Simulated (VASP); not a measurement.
# Core-hole spectrum of Ta2N, part 2 of 2

What does the core hole do to the absorption edge in Ta2N? The cell has space group P-3m1, a computed entry that need not be the common form of this compound. The start is a computed cell from the Materials Project.

VASP 6.6.1, plane waves and PAW; the level of theory is named at each step.

Still holding for the runs below: The k-mesh is coarse for a metal.

So far: The starting structure; Supercell without a hole.

### 3. K edge, Wyckoff site N a, full hole, excited electron kept

This step: supercell core-hole method, PBE, full hole, excited electron kept; plane waves and PAW (N, Ta_pv, N) (VASP 6.6.1).

One core electron of the first atom, a species of its own in POSCAR, is moved to the lowest empty state, so the cell stays neutral. NBANDS covers the range above the edge.

INCAR

```
SYSTEM = Ta2N
PREC = Accurate
ENCUT = 400
EDIFF = 1E-06
NELM = 100
ISMEAR = 0
SIGMA = 0.05
LREAL = .FALSE.
ALGO = Normal
GGA = PE
NBANDS = 152
LASPH = .TRUE.
LWAVE = .FALSE.
LCHARG = .FALSE.
KPAR = 2
ICORELEVEL = 2
CLNT = 1
CLN = 1
CLL = 0
CLZ = 1
CH_LSPEC = .TRUE.
CH_NEDOS = 1500
CH_SIGMA = 0.5
```

POSCAR

```
Ta2N
1.0
   -3.1128615060      0.0000000000     -4.8698410000
    3.1128615060      0.0000000000     -4.8698410000
    3.1128615060     -5.3916342852      0.0000000000
N Ta N
1 8 3
Direct
    0.5000000000      0.5000000000      0.5000000000
    0.2059778333      0.5393111666      0.1666666667
    0.7059778334      0.0393111667      0.1666666667
    0.2059778333      0.5393111666      0.6666666667
    0.7059778334      0.0393111667      0.6666666667
    0.7940221667      0.4606888333      0.3333333334
    0.2940221667      0.9606888334      0.3333333334
    0.7940221666      0.4606888334      0.8333333334
    0.2940221666      0.9606888334      0.8333333334
    0.0000000000      0.0000000000      0.5000000000
    0.5000000000      0.5000000000      0.0000000000
    0.0000000000      0.0000000000      0.0000000000
```

KPOINTS

```
Automatic mesh
0
Gamma
3 3 3
0 0 0
```

Potentials, in the order of the species: N, Ta_pv and N (PBE family, release 64).

On the command line:

```
> mpirun -np 8 vasp_std
```

What it wrote:

```text
[banner, memory and clock lines left out]
running    8 mpi-ranks, on    1 nodes
 distrk:  each k-point on    4 cores,    2 groups
 distr:  one band on    1 cores,    4 groups

 POSCAR found type information on POSCAR N TaN
 POSCAR found :  3 types and      12 ions
|                                                                             |
|           W    W    AA    RRRRR   N    N  II  N    N   GGGG   !!!           |
|           W    W   A  A   R    R  NN   N  II  NN   N  G    G  !!!           |
|           W    W  A    A  R    R  N N  N  II  N N  N  G       !!!           |
|           W WW W  AAAAAA  RRRRR   N  N N  II  N  N N  G  GGG   !            |
|           WW  WW  A    A  R   R   N   NN  II  N   NN  G    G                |
|           W    W  A    A  R    R  N    N  II  N    N   GGGG   !!!           |
|                                                                             |
|     For optimal performance we recommend to set                             |
|       NCORE = 2 up to number-of-cores-per-socket                            |
|     NCORE specifies how many cores store one orbital (NPAR=cpu/NCORE).      |
|     This setting can greatly improve the performance of VASP for DFT.       |
|     The default, NCORE=1 might be grossly inefficient on modern             |
|     multi-core architectures or massively parallel machines. Do your        |
|     Unfortunately you need to use the default for GW and RPA                |
|     calculations (for HF NCORE is supported but not extensively tested      |
|     yet).                                                                   |
|                                                                             |

 LDA part: xc-table for (Slater+PW92), standard interpolation
 POSCAR, INCAR and KPOINTS ok, starting setup
 FFT: planning ... GRIDC
 FFT: planning ... GRID_SOFT
 FFT: planning ... GRID
 WAVECAR not read
 entering main loop
       N       E                     dE             d eps       ncg     rms          rms(c)
DAV:   1     0.958790325799E+03    0.95879E+03   -0.37716E+04  3040   0.623E+02
DAV:   2    -0.178645488903E+03   -0.11374E+04   -0.10516E+04  3136   0.246E+02
DAV:   3    -0.254411623636E+03   -0.75766E+02   -0.73358E+02  3608   0.665E+01
DAV:   4    -0.255056356601E+03   -0.64473E+00   -0.64332E+00  3376   0.610E+00
DAV:   5    -0.255058259569E+03   -0.19030E-02   -0.19029E-02  3376   0.350E-01    0.615E+01
DAV:   6    -0.228297922782E+03    0.26760E+02   -0.19869E+01  3392   0.175E+01    0.222E+01
DAV:   7    -0.227474943003E+03    0.82298E+00   -0.55320E+00  3232   0.595E+00    0.151E+01
DAV:   8    -0.227197899758E+03    0.27704E+00   -0.34434E-01  3336   0.217E+00    0.540E+00
DAV:   9    -0.227169741095E+03    0.28159E-01   -0.59244E-02  3320   0.104E+00    0.736E-01
DAV:  10    -0.227166126696E+03    0.36144E-02   -0.86366E-03  3320   0.592E-01    0.405E-01
DAV:  11    -0.227165106484E+03    0.10202E-02   -0.14528E-03  3320   0.214E-01    0.198E-01
DAV:  12    -0.227165130573E+03   -0.24089E-04   -0.57365E-04  3312   0.788E-02    0.413E-02
DAV:  13    -0.227165118608E+03    0.11965E-04   -0.20399E-05  3288   0.243E-02    0.252E-02
DAV:  14    -0.227165111680E+03    0.69278E-05   -0.38196E-06  3360   0.897E-03    0.102E-02
DAV:  15    -0.227165111413E+03    0.26669E-06   -0.63354E-07  2040   0.275E-03
   1 F= -.22716511E+03 E0= -.22715828E+03  d E =-.136616E-01
 Starting Core_Hole_Spec
 Ending Core_Hole_Spec
```

Run time: 25 s. Hardware: 8 MPI ranks of AMD EPYC 9R45, shared host; peak memory 1.3 GiB; 2.9 min of CPU time.

Parts of OUTCAR (step 3):

```text
 Found     10 irreducible k-points:

   k-points           NKPTS =     10   k-points in BZ     NKDIM =     10   number of bands    NBANDS=    152

   NELECT =     109.0000    total number of electrons

 the core state eigenenergies are
   1-  1s   -427.5462
   2-  1s -67331.2842  2s -11557.0407  2p -10124.2179  3s  -2638.5788  3p  -2212.6210
       3d  -1716.3538  4s   -528.6460  4p   -388.9641  4d   -210.3560  4f    -12.9958
       5s    -61.2052
   3-  1s -67331.1841  2s -11556.9467  2p -10124.1235  3s  -2638.4854  3p  -2212.5276
       3d  -1716.2606  4s   -528.5535  4p   -388.8718  4d   -210.2640  4f    -12.9045
       5s    -61.1158
   4-  1s -67331.2651  2s -11557.0210  2p -10124.1982  3s  -2638.5600  3p  -2212.6023
       3d  -1716.3348  4s   -528.6286  4p   -388.9469  4d   -210.3389  4f    -12.9794
       5s    -61.1917
   5-  1s -67331.2651  2s -11557.0210  2p -10124.1982  3s  -2638.5600  3p  -2212.6023
       3d  -1716.3348  4s   -528.6286  4p   -388.9469  4d   -210.3389  4f    -12.9794
       5s    -61.1917
   6-  1s -67331.2651  2s -11557.0210  2p -10124.1982  3s  -2638.5600  3p  -2212.6023
       3d  -1716.3348  4s   -528.6286  4p   -388.9469  4d   -210.3389  4f    -12.9794
       5s    -61.1917
   7-  1s -67331.2651  2s -11557.0210  2p -10124.1982  3s  -2638.5600  3p  -2212.6023
       3d  -1716.3348  4s   -528.6286  4p   -388.9469  4d   -210.3389  4f    -12.9794
       5s    -61.1917
   8-  1s -67331.2842  2s -11557.0407  2p -10124.2179  3s  -2638.5788  3p  -2212.6210
       3d  -1716.3538  4s   -528.6460  4p   -388.9641  4d   -210.3560  4f    -12.9958
       5s    -61.2052
   9-  1s -67331.1841  2s -11556.9467  2p -10124.1235  3s  -2638.4854  3p  -2212.5276
       3d  -1716.2606  4s   -528.5535  4p   -388.8718  4d   -210.2640  4f    -12.9045
       5s    -61.1158
  10-  1s   -371.1678
  11-  1s   -371.2222
  12-  1s   -371.2222

 E-fermi :   7.6251

 k-point     1 :       0.0000    0.0000    0.0000
  band No.  band energies     occupation
    ...
     52       6.8067      2.00000
     53       7.0662      2.00000
     54       7.2372      2.00000
     55       7.2395      2.00000
     56       7.5559      1.94969
     57       7.7401      0.00114
     58       7.7459      0.00063
     59       8.1972      0.00000
     60       8.2035      0.00000
     61       8.4744      0.00000
    ...

 k-point     2 :       0.3333   -0.0000   -0.0000
  band No.  band energies     occupation
    ...
     50       5.5512      2.00000
     51       5.8971      2.00000
     52       6.2578      2.00000
     53       6.6496      2.00000
     54       7.4269      2.00000
     55       7.7471      0.00056
     56       8.1035      0.00000
     57       8.1641      0.00000
     58       8.4987      0.00000
     59       8.7666      0.00000
    ...

  Total       -2.5150779     -2.8499038     -0.0769889      0.0000000     -0.3952836      0.0000000
  in kB      -24.6511409    -27.9328839     -0.7545943      0.0000000     -3.8743100      0.0000000
  external PRESSURE =     -17.7795397 kB  Pullay stress =       0.0000000 kB

 POSITION                                       TOTAL-FORCE (eV/Angst)
 -----------------------------------------------------------------------------------
      1.55643     -2.69582     -4.86984        -0.000000      0.000000      0.000000
      1.55643     -0.89861     -3.62944        -0.000000      0.993882      0.849285
     -1.55643     -0.89861     -3.62944        -0.000000      0.224734     -0.216862
      3.11286     -3.59442     -3.62944         0.859659     -0.397428      0.662091
      0.00000     -3.59442     -3.62944        -0.859659     -0.397428      0.662091
     -0.00000     -1.79721     -6.11024        -0.859659      0.397428     -0.662091
      3.11286     -1.79721     -6.11024         0.859659      0.397428     -0.662091
      1.55643     -4.49303     -6.11024        -0.000000     -0.993882     -0.849285
      4.66929     -4.49303     -6.11024        -0.000000     -0.224734      0.216862
      1.55643     -2.69582      0.00000        -0.000000      0.000000      0.000000
      0.00000      0.00000     -4.86984        -0.000000      0.000000      0.000000
      0.00000      0.00000      0.00000        -0.000000      0.000000      0.000000
 -----------------------------------------------------------------------------------
    total drift:                               -0.000000      0.000001      0.000000

  FREE ENERGIE OF THE ION-ELECTRON SYSTEM (eV)
  ---------------------------------------------------
  free  energy   TOTEN  =      -227.1651114134 eV

  energy  without entropy=     -227.1514498205  energy(sigma->0) =     -227.15828062

[... 8 parts as in an earlier step ...]

[... 4 further parts left out ...]
```

This run has no spin polarisation.

This step gave:

| Property | Result |
| --- | --- |
| free energy (TOTEN) | -227.1651 eV |
| energy at zero smearing | -227.1583 eV |
| Fermi energy | 7.625 eV |
| pressure | -1.778 GPa |

The imaginary dielectric function times 10^5 has structure finer than the step of the table below, so its rows give means over 2 eV, whole bins alone (the curve runs from 388 to 433 eV). Peaks (eV: height): xx 393.2: 68.8, 397.2: 46.6, 402.3: 31.4, 405.2: 24.5, 419.1: 22.3; yy 393.0: 66.2, 397.0: 54.0, 402.1: 36.1, 405.2: 33.2, 417.3: 22.6; zz 394.3: 71.7, 401.2: 35.6, 407.6: 21.3, 414.1: 25.0.

Smoothed further by a Gaussian, to a width of roughly 1 to 1.2 eV in all; heights scale with one over the cell volume; the energy axis is the program's own, and the fall at its high end is where NBANDS ends. The imaginary dielectric function times 10^5 by photon energy; means over each step:

```csv
photon energy (eV),xx,yy,zz
390,0.0297,0.0580,0.0487
392,24.1,27.6,17.9
394,55.2,52.9,62.2
396,38.2,40.6,41.9
398,41.6,40.5,21.0
400,19.8,18.8,33.2
402,29.6,31.6,30.7
404,18.5,16.6,10.8
406,21.7,22.5,14.9
408,12.0,12.1,17.9
410,11.5,11.7,15.6
412,9.11,8.81,11.0
414,10.7,11.0,20.8
416,16.0,15.0,18.1
418,16.3,17.4,15.8
420,12.7,14.0,6.01
422,0.445,0.453,0.252
424,0,0,0
```

The smoothed xx curve reaches a tenth of its top at about 392 eV.

### 4. K edge, Wyckoff site N a, no hole

This step: supercell core-hole method, PBE, no hole; plane waves and PAW (N, Ta_pv, N) (VASP 6.6.1).

With CLZ = 0 the final states feel no hole, which shows what the hole does. NBANDS covers the range above the edge.

INCAR: that of step 3 with these lines changed.

```diff
@@ -19,3 +19,3 @@
 CLL = 0
-CLZ = 1
+CLZ = 0
 CH_LSPEC = .TRUE.
```

POSCAR is that of step 3.

KPOINTS is that of step 3.

On the command line:

```
> mpirun -np 8 vasp_std
```

What it wrote:

```text
[banner, memory and clock lines left out]
running    8 mpi-ranks, on    1 nodes
 distrk:  each k-point on    4 cores,    2 groups
 distr:  one band on    1 cores,    4 groups

 POSCAR found type information on POSCAR N TaN
 POSCAR found :  3 types and      12 ions
 [... a notice as in an earlier step ...]

 LDA part: xc-table for (Slater+PW92), standard interpolation
 POSCAR, INCAR and KPOINTS ok, starting setup
 FFT: planning ... GRIDC
 FFT: planning ... GRID_SOFT
 FFT: planning ... GRID
 WAVECAR not read
 entering main loop
       N       E                     dE             d eps       ncg     rms          rms(c)
DAV:   1     0.104014420884E+04    0.10401E+04   -0.37351E+04  3040   0.620E+02
DAV:   2    -0.777850492715E+02   -0.11179E+04   -0.10337E+04  3112   0.242E+02
DAV:   3    -0.150011119111E+03   -0.72226E+02   -0.69894E+02  3616   0.646E+01
DAV:   4    -0.150610813852E+03   -0.59969E+00   -0.59820E+00  3384   0.581E+00
DAV:   5    -0.150612338632E+03   -0.15248E-02   -0.15247E-02  3368   0.320E-01    0.527E+01
DAV:   6    -0.138975403748E+03    0.11637E+02   -0.68095E+00  3536   0.128E+01    0.229E+01
DAV:   7    -0.137881297875E+03    0.10941E+01   -0.22466E+00  3224   0.470E+00    0.140E+01
DAV:   8    -0.137583200834E+03    0.29810E+00   -0.46989E-01  3304   0.230E+00    0.736E-01
DAV:   9    -0.137573530043E+03    0.96708E-02   -0.29845E-02  3296   0.547E-01    0.723E-01
DAV:  10    -0.137572672522E+03    0.85752E-03   -0.29042E-03  3424   0.167E-01    0.305E-01
DAV:  11    -0.137572380035E+03    0.29249E-03   -0.23105E-04  3360   0.576E-02    0.369E-02
DAV:  12    -0.137572397537E+03   -0.17502E-04   -0.28650E-05  3272   0.146E-02    0.224E-02
DAV:  13    -0.137572392339E+03    0.51983E-05   -0.12754E-06  2680   0.564E-03    0.113E-02
DAV:  14    -0.137572389683E+03    0.26561E-05   -0.23479E-07  1752   0.248E-03    0.384E-03
DAV:  15    -0.137572388824E+03    0.85848E-06   -0.87376E-08  1760   0.939E-04
   1 F= -.13757239E+03 E0= -.13757067E+03  d E =-.344642E-02
 Starting Core_Hole_Spec
 Ending Core_Hole_Spec
```

Wall time 22 s (8 MPI ranks); peak memory 1.3 GiB; 2.7 min of CPU time.

From OUTCAR (step 4):

```text
 Found     10 irreducible k-points:

   NELECT =     108.0000    total number of electrons

 the core state eigenenergies are
   1-  1s   -371.2561
   2-  1s -67331.2454  2s -11557.0090  2p -10124.1858  3s  -2638.5479  3p  -2212.5901
       3d  -1716.3232  4s   -528.6163  4p   -388.9347  4d   -210.3270  4f    -12.9677
       5s    -61.1793
   3-  1s -67331.2455  2s -11557.0091  2p -10124.1858  3s  -2638.5479  3p  -2212.5901
       3d  -1716.3232  4s   -528.6164  4p   -388.9347  4d   -210.3271  4f    -12.9677
       5s    -61.1793
   4-  1s -67331.2454  2s -11557.0091  2p -10124.1858  3s  -2638.5479  3p  -2212.5901
       3d  -1716.3232  4s   -528.6164  4p   -388.9347  4d   -210.3270  4f    -12.9677
       5s    -61.1793
   5-  1s -67331.2454  2s -11557.0091  2p -10124.1858  3s  -2638.5479  3p  -2212.5901
       3d  -1716.3232  4s   -528.6164  4p   -388.9347  4d   -210.3270  4f    -12.9677
       5s    -61.1793
   6-  1s -67331.2454  2s -11557.0091  2p -10124.1858  3s  -2638.5479  3p  -2212.5901
       3d  -1716.3232  4s   -528.6164  4p   -388.9347  4d   -210.3270  4f    -12.9677
       5s    -61.1793
   7-  1s -67331.2454  2s -11557.0091  2p -10124.1858  3s  -2638.5479  3p  -2212.5901
       3d  -1716.3232  4s   -528.6164  4p   -388.9347  4d   -210.3270  4f    -12.9677
       5s    -61.1793
   8-  1s -67331.2454  2s -11557.0090  2p -10124.1858  3s  -2638.5479  3p  -2212.5901
       3d  -1716.3232  4s   -528.6163  4p   -388.9347  4d   -210.3270  4f    -12.9677
       5s    -61.1793
   9-  1s -67331.2455  2s -11557.0091  2p -10124.1858  3s  -2638.5479  3p  -2212.5901
       3d  -1716.3232  4s   -528.6164  4p   -388.9347  4d   -210.3271  4f    -12.9677
       5s    -61.1793
  10-  1s   -371.2561
  11-  1s   -371.2561
  12-  1s   -371.2561

 E-fermi :   7.4651

 k-point     1 :       0.0000    0.0000    0.0000
  band No.  band energies     occupation
    ...
     51       6.8122      2.00000
     52       7.2024      2.00000
     53       7.2024      2.00000
     54       7.2386      2.00000
     55       7.2401      2.00000
     56       7.7367      0.00000
     57       7.7439      0.00000
     58       7.7527      0.00000
     59       8.1823      0.00000
     60       8.1823      0.00000
    ...

 k-point     2 :       0.3333   -0.0000   -0.0000
  band No.  band energies     occupation
    ...
     50       5.6008      2.00000
     51       5.9204      2.00000
     52       6.2943      2.00000
     53       6.7516      2.00000
     54       7.4886      0.50567
     55       7.7430      0.00000
     56       8.1727      0.00000
     57       8.5192      0.00000
     58       8.5890      0.00000
     59       8.7935      0.00000
    ...

  Total       -2.8479900     -4.6074903     -0.9320727      0.0000000      0.5619261      0.0000000
  in kB      -27.9141261    -45.1595919     -9.1355641      0.0000000      5.5076308      0.0000000
  external PRESSURE =     -27.4030940 kB  Pullay stress =       0.0000000 kB

 POSITION                                       TOTAL-FORCE (eV/Angst)
 -----------------------------------------------------------------------------------
      1.55643     -2.69582     -4.86984         0.000000      0.000000      0.000000
      1.55643     -0.89861     -3.62944         0.000000      0.319186      0.051893
     -1.55643     -0.89861     -3.62944         0.000000      0.319187      0.051884
      3.11286     -3.59442     -3.62944        -0.000001      0.319186      0.051888
      0.00000     -3.59442     -3.62944         0.000001      0.319186      0.051888
     -0.00000     -1.79721     -6.11024         0.000001     -0.319186     -0.051888
      3.11286     -1.79721     -6.11024        -0.000001     -0.319186     -0.051888
      1.55643     -4.49303     -6.11024        -0.000000     -0.319186     -0.051893
      4.66929     -4.49303     -6.11024        -0.000000     -0.319187     -0.051884
      1.55643     -2.69582      0.00000         0.000000      0.000000      0.000000
      0.00000      0.00000     -4.86984         0.000000      0.000000      0.000000
      0.00000      0.00000      0.00000         0.000000      0.000000      0.000000
 -----------------------------------------------------------------------------------
    total drift:                               -0.000000      0.000000      0.000000

  FREE ENERGIE OF THE ION-ELECTRON SYSTEM (eV)
  ---------------------------------------------------
  free  energy   TOTEN  =      -137.5723888244 eV

  energy  without entropy=     -137.5689424082  energy(sigma->0) =     -137.57066562

[... 9 parts as in an earlier step ...]

[... 4 further parts left out ...]
```

This step gave:

* free energy (TOTEN): -137.5724 eV
* energy at zero smearing: -137.5707 eV
* Fermi energy: 7.465 eV
* pressure: -2.740 GPa

The imaginary dielectric function times 10^5 has structure finer than the step of the table below, so its rows give means over 2 eV, whole bins alone (the curve runs from 388 to 433 eV). Peaks (eV: height): xx 393.7: 52.6, 397.9: 62.5, 402.8: 40.5, 405.6: 32.4, 416.7: 19.8, 419.3: 21.4; yy 393.5: 52.1, 397.5: 58.5, 402.6: 42.9, 405.6: 40.2, 417.8: 21.9; zz 395.2: 56.2, 400.0: 45.9, 402.7: 47.4, 407.8: 26.5, 414.3: 29.1, 416.4: 25.1, 418.4: 24.3.

Smoothed further by a Gaussian, to a width of roughly 1 to 1.2 eV in all; heights scale with one over the cell volume; the energy axis is the program's own, and the fall at its high end is where NBANDS ends. The imaginary dielectric function times 10^5 by photon energy; means over each step:

```csv
photon energy (eV),xx,yy,zz
390,0.0107,0.0120,0.0138
392,11.1,12.6,10.6
394,47.4,47.2,43.8
396,37.5,37.8,51.2
398,53.9,52.4,34.9
400,31.5,31.9,37.5
402,34.6,36.7,41.2
404,26.9,23.7,21.3
406,30.5,32.5,17.0
408,18.9,18.2,22.2
410,14.6,15.1,20.7
412,10.7,10.9,9.84
414,11.2,11.1,23.1
416,15.4,13.9,21.3
418,15.5,18.5,20.8
420,13.5,12.3,8.92
422,0.513,0.765,0.346
424,0,0,0
```

The smoothed xx curve reaches a tenth of its top at about 392 eV.

### 5. Summary

This step: supercell core-hole method, PBE; plane waves and PAW (VASP 6.6.1).

Derived from the runs above.

Core-hole runs:

```csv
site,hole,cost (core minutes)
N a,"full hole, excited electron kept",3.33
N a,no hole,2.93
```

### 6. Results

| Property | Result |
| --- | --- |
| K edge of N a, full hole, excited electron kept | xx reaches a tenth of its top at 391.73 eV on the program's axis; share within the next 5 eV of the next 20 eV: 40 % |
| K edge of N a, no hole | xx reaches a tenth of its top at 392.02 eV on the program's axis; share within the next 5 eV of the next 20 eV: 31 % |

What this shows: The N K edge, for light polarised along x, reaches a tenth of its top at 391.73 eV on the program's axis. That mark passes over any weaker pre-edge, and only dipole transitions enter. The electron from the core stays in the cell and fills some of the lowest empty states. Whether the program still counts those as final states wasn't checked, so features at and just under the onset are in doubt. Share of the first 20 eV of absorption that lies within 5 eV of the onset: 31 % with no hole and 40 % with full hole, excited electron kept. The hole draws weight to the edge. One site of the element was run (Wyckoff letter a). With 12 atoms and a 3×3×3 mesh the peak shapes still carry the imprint of the mesh, and the holes are close enough to feel one another. The fall at the high end is where NBANDS ends. The other core electrons stay frozen, so neither the program's energy axis nor the change of TOTEN is an excitation energy; spectra are aligned at the onset when set beside measurement. The atoms weren't relaxed and carry forces of up to 0.32 eV/Å at PBE in the cell without a hole, so the numbers belong to the given coordinates, and a relaxation would change them. Not tabulated here, as repeats of values shown or as unfit to read for their mesh, reference level or band range: core levels (K edge).

[Lines on the potential files, build, host, timing and source positions are cut from VASP's logs without a mark.]

[Logs are printed without paths, hosts, clocks, repeated set-up lines and the standing remarks that a program may print on its own settings, such as how far it seeks lower states.]

[Hosts, paths, dates, database ids (printed as entryN), source tags and the programs' standing remarks are cut or masked in the printed files.]
